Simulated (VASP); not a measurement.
How well do functionals in VASP give the band gap of CaSe (rock salt)? (Scalar-relativistic values.) The mesh is coarse and the basis finite, so the quasiparticle values are not converged.

The measured value is 3.85 eV (as given by Abedi et al., (2022), arXiv:2211.14644).

Order PBE (own cell), evGW0@PBE (starting cell), SCAN (own cell), PBEsol (own cell), PBE-D3(BJ) (own cell) by the size of their error, smallest first.

evGW0@PBE (starting cell) (4.07, +0.22), SCAN (own cell) (2.52, -1.33), PBE (own cell) (2.08, -1.77), PBE-D3(BJ) (own cell) (1.98, -1.87), PBEsol (own cell) (1.88, -1.97)

Only levels that ran to the end are used. Left out are those held back, those with too coarse a band path, GW runs whose mesh misses a band edge, hybrids' fits of cells that aren't cubic and levels without matching references; a question may draw on a part of the rest.

The compound is CaSe in the rock salt structure.
